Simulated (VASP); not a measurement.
# Rb6Zn6F17 (a cell with a defect) in VASP: further runs

Runs on Rb6Zn6F17 (a cell with a defect). Level: LDA. Tasks: single point.

All numbers are computed with VASP 6.6.1; they aren't measurements. Logs are shortened: lines on timing, memory, paths and dates and some standing lists are left out, and cuts for length are marked.

### 1 Starting point

The cell holds a defect, 29 atoms: a = 6.006 Å, b = 6.006 Å, c = 14.702 Å, α = 90.00°, β = 90.00°, γ = 120.00°.

### 2 Single point, LDA

Contents of INCAR:

```
SYSTEM = Rb6Zn6F17
  ALGO = Fast
  EDIFF = 1E-6
  ENCUT = 520
  GGA = CA
  ISIF = 2
  ISMEAR = -1
  LASPH = .True.
  LCHARG = .False.
  LREAL = Auto
  LWAVE = .False.
  NBANDS = 142
  NELECT = 244.0
  NELM = 100
  PREC = Accurate
  SIGMA = 0.05
```

Contents of KPOINTS:

```
k-points
0
Gamma
  2 2 1
  0 0 0
```

Contents of POSCAR:

```
Rb6Zn6F17
1.0
    6.0057560000      0.0000000000      0.0000000000
   -3.0028780000      5.2011370000      0.0000000000
    0.0000000000      0.0000000000     14.7023850000
Rb Zn F
6 6 17
Direct
    0.6927587996      0.3556722309      0.8712804079
    0.2777250729      0.6296123328      0.4470771239
    0.3404573545      0.7079221332      0.0838843494
    0.7024066556      0.3904530875      0.6350874365
   -0.0134933640      0.0470089521      0.2404167759
    0.0051748649     -0.0025379066      0.7397575291
    0.7508335210      0.3564989732      0.1221298449
    0.3527499014      0.6902144666      0.6801481528
    0.4054934602      0.6450128116      0.8773610540
    0.7057922696      0.2495992703      0.3752520424
    0.1173109307      0.0426060686      0.0034212136
    0.0133712514     -0.0429905999      0.4971030210
    0.2113081902      0.3773597965      0.9477645974
    0.8621779948      0.8567549749      0.9148311651
    0.3714452478      0.9632124668      0.9579738253
    0.8646671940      0.1018623428      0.4227613411
    0.4109065552      0.2218553366      0.0839183575
    0.8386460794      0.6299968641      0.3901339817
    0.2978643154      0.1057653355      0.3982347082
    0.2630728126      0.4297714134      0.5925093106
    0.2270501531      0.9589826225      0.5981274467
    0.8862218340      0.1234922287      0.0723215995
    0.7399308052      0.6619129625      0.0716618426
    0.7363192889      0.9382179320      0.5913802420
    0.0813926008      0.5768546377      0.7488036805
    0.5714604927      0.1014201318      0.2281534595
    0.5008131801      0.5609158151      0.7680046469
    0.5240815555      1.0117979972      0.7544898328
    1.0033179713      0.4804334129      0.2285343500
```

Potentials or basis: VASP PAW LDA potentials, release 64 (Rb_sv, Zn, F).

Run with:

```sh
cat potpaw_LDA.64/Rb_sv/POTCAR potpaw_LDA.64/Zn/POTCAR potpaw_LDA.64/F/POTCAR > POTCAR
mpirun -np 1 vasp_std > vasp.out
```

OUTCAR:

```text
SYSTEM = Rb6Zn6F17
   EDIFF = 1E-6
   ENCUT = 520
   GGA = CA
   ISIF = 2
   ISMEAR = -1
   LASPH = .True.
   LREAL = Auto
   NELECT = 244.0
   NELM = 100
   PREC = Accurate

 ion  position               nearest neighbor table
   1  0.693  0.356  0.871-  28 2.48  15 2.52  27 2.56  25 2.71  14 2.73   9 3.00  13 3.17  13 3.25
                            23 3.41  17 3.45   4 3.48  11 3.57  14 3.67  22 3.69   7 3.70   9 3.72
   2  0.278  0.630  0.447-  20 2.43  18 2.77  19 2.89  16 2.91  21 3.09  12 3.17  10 3.21  24 3.23
                            16 3.26  19 3.29   8 3.45  10 3.47  18 3.47  29 3.52  12 3.60  12 3.90
   3  0.340  0.708  0.084-  15 2.35  23 2.55  13 2.65  29 2.78  17 2.90  26 2.95  22 2.97   9 3.11
                             7 3.14  11 3.15  17 3.15  22 3.20   7 3.46  23 3.48  11 3.72  14 3.74
   4  0.702  0.390  0.635-  25 2.58  28 2.64  27 2.75  21 2.79  20 2.83  24 2.90  24 3.26  20 3.32
                            21 3.34   8 3.45   8 3.45   1 3.48   6 3.51  12 3.58   8 3.70  18 3.81
   5  0.987  0.047  0.240-  29 2.56  22 2.64  26 2.68  16 2.84  19 2.89  18 3.11  17 3.20  23 3.21
                            10 3.21   7 3.33  26 3.37  29 3.46  11 3.57  12 3.83   7 4.04   3 4.07
   6  0.005  0.997  0.740-  21 2.54  24 2.63  14 2.71  25 2.79  27 2.88  28 2.94  28 3.08  20 3.13
                            27 3.23  25 3.28   8 3.51   4 3.51   8 3.52  12 3.58  13 3.64   8 3.71
   7  0.751  0.356  0.122-  17 1.87  23 2.01  29 2.04  26 2.07  22 2.07   3 3.14   5 3.33   3 3.46
                             1 3.70   3 4.01   5 4.04   5 4.36
   8  0.353  0.690  0.680-  25 1.74  20 1.89  27 1.94  28 2.00  24 2.41  21 2.42   9 2.94   4 3.45
                             4 3.45   2 3.45   6 3.51   6 3.52   4 3.70   6 3.71
   9  0.405  0.645  0.877-  13 1.77  27 1.86  15 2.34  14 2.44   8 2.94   1 3.00   3 3.11   1 3.72
                             1 3.73   6 3.73   6 3.96   6 4.41
  10  0.706  0.250  0.375-  16 1.74  18 2.02  19 2.18  26 2.32   2 3.21   5 3.21   2 3.47   4 3.91
                             2 4.34   5 4.34
  11  0.117  0.043  0.003-  14 1.89  15 1.93  17 1.94  22 1.97  13 1.97   3 3.15   1 3.57   5 3.57
                             3 3.72   6 3.92   1 4.10   3 4.22   1 4.31
  12  0.013  0.957  0.497-  16 1.88  21 1.96  19 2.07  24 2.12  18 2.32   2 3.17   6 3.58   4 3.58
                             2 3.60   5 3.83   2 3.90   4 4.15   4 4.39
  13  0.211  0.377  0.948-   9 1.77  11 1.97   3 2.65   1 3.17   1 3.25   6 3.64
  14  0.862  0.857  0.915-  11 1.89   9 2.44   6 2.71   1 2.73   1 3.67   3 3.74
  15  0.371  0.963  0.958-  11 1.93   9 2.34   3 2.35   1 2.52
  16  0.865  0.102  0.423-  10 1.74  12 1.88   5 2.84   2 2.91   2 3.26
  17  0.411  0.222  0.084-   7 1.87  11 1.94   3 2.90   3 3.15   5 3.20   1 3.45
  18  0.839  0.630  0.390-  10 2.02  12 2.32   2 2.77   5 3.11   2 3.47   4 3.81
  19  0.298  0.106  0.398-  12 2.07  10 2.18   5 2.89   2 2.89   2 3.29
  20  0.263  0.430  0.593-   8 1.89   2 2.43   4 2.83   6 3.13   4 3.32
  21  0.227  0.959  0.598-  12 1.96   8 2.42   6 2.54   4 2.79   2 3.09   4 3.34
  22  0.886  0.123  0.072-  11 1.97   7 2.07   5 2.64   3 2.97   3 3.20   1 3.69
  23  0.740  0.662  0.072-   7 2.01   3 2.55   5 3.21   1 3.41   3 3.48
  24  0.736  0.938  0.591-  12 2.12   8 2.41   6 2.63   4 2.90   2 3.23   4 3.26
  25  0.081  0.577  0.749-   8 1.74   4 2.58   1 2.71   6 2.79   6 3.28
  26  0.571  0.101  0.228-   7 2.07  10 2.32   5 2.68   3 2.95   5 3.37
  27  0.501  0.561  0.768-   9 1.86   8 1.94   1 2.56   4 2.75   6 2.88   6 3.23
  28  0.524  0.012  0.754-   8 2.00   1 2.48   4 2.64   6 2.94   6 3.08
  29  0.003  0.480  0.229-   7 2.04   5 2.56   3 2.78   5 3.46   2 3.52

  LATTYP: Found a hexagonal cell.
 ALAT       =     6.0057560000
 C/A-ratio  =     2.4480490050

  Lattice vectors:

 A1 = (   6.0057560000,   0.0000000000,   0.0000000000)
 A2 = (  -3.0028780000,   5.2011370000,   0.0000000000)
 A3 = (   0.0000000000,   0.0000000000,  14.7023850000)

Analysis of symmetry for initial positions (statically):
=====================================================================
 Subroutine PRICEL returns:
 Original cell was already a primitive cell.

 Routine SETGRP: Setting up the symmetry group for a
 hexagonal supercell.

 Subroutine GETGRP returns: Found  1 space group operations
 (whereof  1 operations were pure point group operations)
 out of a pool of 24 trial point group operations.

The static configuration has the point symmetry C_1 .

Analysis of symmetry for dynamics (positions and initial velocities):
=====================================================================
 Subroutine PRICEL returns:
 Original cell was already a primitive cell.

 Routine SETGRP: Setting up the symmetry group for a
 hexagonal supercell.

 Subroutine GETGRP returns: Found  1 space group operations
 (whereof  1 operations were pure point group operations)
 out of a pool of 24 trial point group operations.

The dynamic configuration has the point symmetry C_1 .

 Subroutine INISYM returns: Found  1 space group operations
 (whereof  1 operations are pure point group operations),
 and found     1 'primitive' translations

----------------------------------------------------------------------------------------

                                     Primitive cell

  volume of cell :     459.2549

  direct lattice vectors                    reciprocal lattice vectors
     6.005756000  0.000000000  0.000000000     0.166506931  0.096132826  0.000000000
[... 69 lines left out ...]
----------------------------------------------------------------------------------------

 KPOINTS: k-points

Automatic generation of k-mesh.
 Grid dimensions read from file:
 generate k-points for:    2    2    1

 Generating k-lattice:

  Cartesian coordinates                     Fractional coordinates (reciprocal lattice)
     0.083253466  0.048066413  0.000000000     0.500000000  0.000000000  0.000000000
     0.000000000  0.096132826  0.000000000     0.000000000  0.500000000  0.000000000
     0.000000000  0.000000000  0.068016176     0.000000000  0.000000000  1.000000000

  Length of vectors
     0.096132823  0.096132826  0.068016176

  Shift w.r.t. Gamma in fractional coordinates (k-lattice)
     0.000000000  0.000000000  0.000000000

 Subroutine IBZKPT returns following result:
 ===========================================

 Found      4 irreducible k-points:

 Following reciprocal coordinates:
            Coordinates               Weight
  0.000000  0.000000  0.000000      1.000000
  0.500000  0.000000  0.000000      1.000000
  0.000000  0.500000  0.000000      1.000000
  0.500000  0.500000  0.000000      1.000000
   k-points           NKPTS =      4   k-points in BZ     NKDIM =      4   number of bands    NBANDS=    142
   number of dos      NEDOS =    301   number of ions     NIONS =     29
   total plane-waves  NPLWV = 258048
   dimension x,y,z NGX =    48 NGY =   48 NGZ =  112
   dimension x,y,z NGXF=    96 NGYF=   96 NGZF=  224
   ions per type =               6   6  17
   NGX,Y,Z   is equivalent  to a cutoff of  13.29, 13.29, 12.66 a.u.
   NGXF,Y,Z  is equivalent  to a cutoff of  26.57, 26.57, 25.33 a.u.
 SYSTEM =  Rb6Zn6F17
   PREC   = accura    normal or accurate (medium, high low for compatibility)
   ISTART =      0    job   : 0-new  1-cont  2-samecut
   ICHARG =      2    charge: 1-file 2-atom 10-const
   ISPIN  =      1    spin polarized calculation?
   LNONCOLLINEAR =      F non collinear calculations
   LSORBIT =      F    spin-orbit coupling
   LASPH  =      T    aspherical Exc in radial PAW
   ENCUT  =  520.0 eV  38.22 Ry    6.18 a.u.  11.17 11.17 27.34*2*pi/ulx,y,z
   NELM   =    100;   NELMIN=  2; NELMDL= -5     # of ELM steps
   EDIFF  = 0.1E-05   stopping-criterion for ELM
   LREAL  =      T    real-space projection
   EDIFFG = 0.1E-04   stopping-criterion for IOM
   NSW    =      0    number of steps for IOM
   IBRION =     -1    ionic relax: 0-MD 1-quasi-New 2-CG
   NFREE  =      0    steps in history (QN), initial steepest desc. (CG)
   ISIF   =      2    stress and relaxation
   ISYM   =      2    0-nonsym 1-usesym 2-fastsym
   POTIM  = 0.5000    time-step for ionic-motion
   TEBEG  =    0.0;   TEEND  =   0.0 temperature during run
   PSTRESS=    0.0 pullay stress
   NELECT =     244.0000    total number of electrons
   NUPDOWN=      -1.0000    fix difference up-down
   EMIN   =  10.00;   EMAX   =-10.00  energy-range for DOS
   EFERMI =   0.00;   METHOD = LEGACY
   ISMEAR =    -1;   SIGMA  =   0.05  broadening in eV -4-tet -1-fermi 0-gaus
   EFERMI_NEDOS =   21; number of points for ismear=-14 and -15
   IALGO  =     68    algorithm
   IMIX   =      4    mixing-type and parameters
     AMIX     =   0.40;   BMIX     =  1.00
     AMIX_MAG =   1.60;   BMIX_MAG =  1.00
  volume/ion in A,a.u.               =      15.84       106.87
  Fermi-wavevector in a.u.,A,eV,Ry     =   1.325929  2.505642 23.920226  1.758087
  Thomas-Fermi vector in A             =   2.455353
   LORBIT       =      0    0 simple, 1 ext, 2 COOP (PROOUT), +10 PAW based schemes
   GGA     = CA    functional components
   LHFCALC =     F    Hartree Fock is set to
   AEXX    =    0.0000 exact exchange contribution
   IVDW    =     0    specifies the selected vdW correction
   LEPSILON=     F    determine dielectric tensor
   LRPA    =     F    only Hartree local field effects (RPA)
 non-spin polarized calculation
 RMM-DIIS sequential band-by-band and
  energy-cutoff  :      520.00
  volume of cell :      459.25
 maximum number of plane-waves:     12403
 NGX is ok and might be reduce to    48
   NGX = 23   NGY = 23   NGZ = 55

 number of electron     244.0000001 magnetization

 Free energy of the ion-electron system (eV)
  ---------------------------------------------------
  ext. energy  EPLUGINS =         0.00000000
  ---------------------------------------------------
  free energy    TOTEN  =      -123.63009273 eV

  energy without entropy =     -123.63009272  energy(sigma->0) =     -123.63009272

 E-fermi :  -0.0485     XC(G=0):  -9.8203

 val. band max:       -1.0439752853   @ k =   0.0000   0.0000   0.0000
 cond. band min:       0.9269095105   @ k =   0.0000   0.0000   0.0000
 fundamental gap:      1.9708847958
 Fermi energy:        -0.0484910753

 k-point     1 :       0.0000    0.0000    0.0000
  band No.  band energies     occupation
      1     -25.7036      2.00000
      2     -25.4993      2.00000
      3     -25.0590      2.00000
      4     -24.9330      2.00000
      5     -24.8321      2.00000
      6     -24.2554      2.00000
[... 537 lines left out ...]
    133       6.0104      0.00000
    134       6.2879      0.00000
 [bands above 134 left out]

------------------------ aborting loop because EDIFF is reached ----------------------------------------

  FORCE on cell =-STRESS in cart. coord.  units (eV):
  Direction    XX          YY          ZZ          XY          YZ          ZX
  --------------------------------------------------------------------------------------
  -------------------------------------------------------------------------------------
  Total       -5.5892669     -4.4184628     -3.5680869     -0.7161711     -6.4677667     -0.1366749
  in kB      -19.4989697    -15.4144493    -12.4477896     -2.4984670    -22.5637436     -0.4768102
  external PRESSURE =     -15.7870696 kB  Pullay stress =       0.0000000 kB

 VOLUME and BASIS-vectors are now :
 -----------------------------------------------------------------------------
  energy-cutoff  :      520.00
  volume of cell :      459.25
      direct lattice vectors                 reciprocal lattice vectors
     6.005756000  0.000000000  0.000000000     0.166506931  0.096132826  0.000000000
    -3.002878000  5.201137000  0.000000000     0.000000000  0.192265653  0.000000000
     0.000000000  0.000000000 14.702385000     0.000000000  0.000000000  0.068016176

 POSITION                                       TOTAL-FORCE (eV/Angst)
 -----------------------------------------------------------------------------------
      3.09250      1.84990     12.80990         0.921651      0.181791      1.032426
     -0.22270      3.27470      6.57310         0.534507      0.422293     -0.888886
     -0.08110      3.68200      1.23330         0.656649     -0.493918      2.027897
      3.04600      2.03080      9.33730        -0.147946     -0.469295     -0.627233
      5.78356      0.24450      3.53470         0.953342     -0.707413     -0.204638
     -2.96418      5.18794     10.87620        -0.058476      0.536854      0.536550
[... 21 lines left out ...]
      3.11208      0.06136     11.09280         0.164163     -0.714591     -0.155269
     -1.42276      2.49880      3.36000        -0.292839      0.412742     -0.311739
 -----------------------------------------------------------------------------------
    total drift:                               -0.001457      0.001426      0.002052

  FREE ENERGIE OF THE ION-ELECTRON SYSTEM (eV)
  ---------------------------------------------------
  free  energy   TOTEN  =      -123.6300927268 eV

  energy  without entropy=     -123.6300927232  energy(sigma->0) =     -123.63009272
```

Wall time 10 min (1 thread of Intel Xeon 6975P-C (Granite Rapids), shared host); peak memory 0.5 GiB.

What came out:

- Free energy: -123.6301 eV
- Largest force: 4.993 eV/Å
- Band gap on the k mesh: 1.97 eV, direct

Forces on the atoms (eV/Å):
```
Rb   0.922  0.182  1.032
Rb   0.535  0.422 -0.889
Rb   0.657 -0.494  2.028
Rb  -0.148 -0.469 -0.627
Rb   0.953 -0.707 -0.205
Rb  -0.058  0.537  0.537
Zn   0.370  0.174  1.166
Zn   1.672  2.314 -2.558
Zn  -0.180  2.830 -0.073
Zn  -3.661  1.656 -2.964
Zn  -0.959 -0.461  0.731
Zn   0.421  0.159  0.743
F   -0.310 -0.079 -0.357
F   -1.032 -0.509 -1.130
F    0.516 -1.161 -2.311
F    0.656 -0.346  0.263
F   -1.190 -0.733  0.222
F    0.122 -0.839  1.119
F    0.965  0.249  0.745
F   -0.005 -0.229  0.288
F   -0.025 -0.905 -1.189
F   -0.900  1.114  0.250
F    1.909 -0.284  0.487
F    0.381 -0.630 -0.580
F   -2.220 -1.157  2.238
F   -0.068  0.025  1.417
F    0.805 -0.355  0.084
F    0.164 -0.715 -0.155
F   -0.293  0.413 -0.312
```

Caveat: the k mesh is coarse (spacing up to 0.60 Å⁻¹), so the values aren't converged; the cell carries a net charge on a neutralising background, which shifts energy and pressure; the cell is charged against a uniform background, so pressure and absolute levels hang on convention. Expect the measured gap to be larger: semilocal functionals such as LDA lack the derivative discontinuity.

### 3 Single point, LDA

Contents of INCAR:

```
ALGO = Fast
EDIFF = 1E-6
ENCUT = 520
ISIF = 2
ISMEAR = -1
LASPH = T
LCHARG = F
LREAL = Auto
LWAVE = F
NBANDS = 142
NELECT = 244.0
NELM = 100
PREC = Accurate
SIGMA = 0.05
```

Contents of KPOINTS:

```
k-points
0
Gamma
  2 2 1
```

Contents of POSCAR:

```
Rb6Zn6F17
1.0
    6.0057560000      0.0000000000      0.0000000000
   -3.0028780000      5.2011370000      0.0000000000
    0.0000000000      0.0000000000     14.7023850000
Rb Zn F
6 6 17
Direct
    0.7138223106      0.2926667765      0.8875090674
    0.3526238779      0.6698150808      0.4394185025
    0.3574402728      0.6330923412      0.1017385955
    0.7403360374      0.3309084148      0.6180697894
   -0.0206940272     -0.0824819650      0.2557816300
    0.0865537311      0.0127279862      0.7750987340
    0.6359689752      0.2533484505      0.1466768827
    0.4070767153      0.6281318873      0.6917653156
    0.4176925940      0.6777364257      0.8878219418
    0.5596786074      0.2669416322      0.3729530957
    0.0966793920     -0.0267633789      0.0026594325
    0.0444300223     -0.0271286836      0.5491626018
    0.2582197164      0.3257556953      0.9260606357
    0.7155909271      0.8685216329      0.9423028985
    0.1802392060      0.7648904461      0.9374329403
    0.7472849367      0.1139943055      0.4196121922
    0.3522759196      0.1724622905      0.0752122870
    0.7032421656      0.5733169497      0.4628976863
    0.2646440532      0.1225116739      0.4551234375
    0.2670525820      0.3231408825      0.6326728623
    0.2510011418      0.7813676125      0.5815791111
    0.8392686751      0.1006510692      0.0986234546
    0.7815285955      0.5611849871      0.0728045144
    0.7157822099      0.8125915545      0.6119687384
    0.1408487345      0.5553016581      0.7830294201
    0.5417355595      0.0557570393      0.2538159625
    0.5928741544      0.5278461229      0.7757993006
    0.6005481838      0.9518687933      0.7546258651
    0.8244372071      0.4688397941      0.2569787147
```

Potentials or basis: VASP PAW LDA potentials, release 64 (Rb_sv, Zn, F).

Run with:

```sh
cat potpaw_LDA.64/Rb_sv/POTCAR potpaw_LDA.64/Zn/POTCAR potpaw_LDA.64/F/POTCAR > POTCAR
mpirun -np 1 vasp_std > vasp.out
```

Run time: 9.6 min. Hardware: 1 thread of Intel Xeon 6975P-C (Granite Rapids), shared host; peak memory 0.5 GiB.

Results (log left out):

```
Free energy            : -125.3818 eV
Largest force          : 3.809 eV/Å
Band gap on the k mesh : 2.17 eV, indirect (least direct gap 2.19 eV)
```

Forces in eV/Å, atoms in the order of the input:
```
Rb   0.274  0.424  0.442
Rb  -0.223 -0.534 -0.539
Rb   0.046 -0.169 -0.071
Rb   0.021 -0.168  0.064
Rb  -0.490  0.972  0.133
Rb  -0.093 -0.364 -0.018
Zn   2.182  1.121  0.236
Zn  -0.332  1.679 -0.002
Zn  -0.374 -1.600 -3.032
Zn   2.134  0.861  0.375
Zn  -3.610 -0.723 -0.977
Zn  -0.488 -1.137  1.186
F   -0.144 -0.888  0.537
F    2.019  1.016  0.964
F   -0.259  0.085  0.213
F    0.126  0.342  0.115
F    0.067  0.177  1.310
F    0.820 -0.494 -1.140
F    0.146  0.286 -1.436
F   -0.356 -2.259 -1.574
F   -1.479  0.572  1.129
F    0.158  0.095  0.208
F    0.458  0.938  0.035
F    1.576  0.963 -0.998
F    0.025 -0.096  0.301
F   -1.362 -1.983  0.697
F    0.032 -0.141  0.464
F   -0.578  0.610  0.850
F   -0.296  0.412  0.527
```

Levels at points of the mesh, in eV from the valence-band top:
| k point | band 120 | band 121 | band 122 | band 123 | band 124 | band 125 |
| --- | --- | --- | --- | --- | --- | --- |
| (0.00, 0.00, 0.00) | -0.95 | -0.52 | -0.02 | 2.17 | 3.23 | 3.91 |
| (0.50, 0.00, 0.00) | -0.97 | -0.59 | -0.09 | 3.27 | 4.42 | 4.66 |
| (0.00, 0.50, 0.00) | -1.03 | -0.51 | -0.18 | 3.23 | 4.23 | 4.57 |
| (0.50, 0.50, 0.00) | -0.91 | -0.62 | 0.00 | 3.10 | 4.34 | 4.59 |

Caveat: the k mesh is coarse (spacing up to 0.60 Å⁻¹), so the values aren't converged; the cell carries a net charge on a neutralising background, which shifts energy and pressure; the cell is charged against a uniform background, so pressure and absolute levels hang on convention.
